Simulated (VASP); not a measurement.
# BW2: equation of state with PBEsol

Crystal: BW2.

```
W B
1.0
    -2.78400    2.78400    2.37200
     2.78400   -2.78400    2.37200
     2.78400    2.78400   -2.37200
W B
4 2
Direct
  0.83080 0.66920 0.50000
  0.33080 0.83080 0.16160
  0.16920 0.33080 0.50000
  0.66920 0.16920 0.83840
  0.75000 0.75000 0.00000
  0.25000 0.25000 0.00000
```

* Program: VASP 6.6.1
* Task: equation of state
* Functional: PBEsol
* Potentials or basis: VASP PAW PBE potentials, release 64 (W_sv, B)
* Cutoff: 520 eV
* k mesh: 7 × 7 × 7
* Occupations: fermi-dirac, width 0.05 eV
* Spin: no spin polarisation

The equilibrium volume is 12.16 Å³/atom and the bulk modulus at fixed shape and positions is 350 GPa. The pressure derivative of the bulk modulus is 4.1.

Energy against volume, from the lowest point:
```
volume (Å³/atom)  energy (meV/atom)
          11.521              39.80
          11.766              14.20
          12.011               1.34
          12.256               0.00
          12.501               9.05
          12.747              27.46
          12.992              54.32
```


Caveat: the cell was scaled at fixed shape and fractional positions, which overstates the stiffness of a crystal with free parameters, most of all of layers and chains; the PAW data sets were made with another functional, which shifts forces and pressure a little. The run has no spin-orbit coupling, so splittings on W are missing.

Timing: the PBEsol equation of state behind this (6 atoms in its input) needed 4.1 min of wall time on 2 MPI ranks of Intel Xeon Platinum 8488C (Sapphire Rapids). The command was `mpirun -np 2 vasp_std > vasp.out`. The host was shared, so the time is rough.
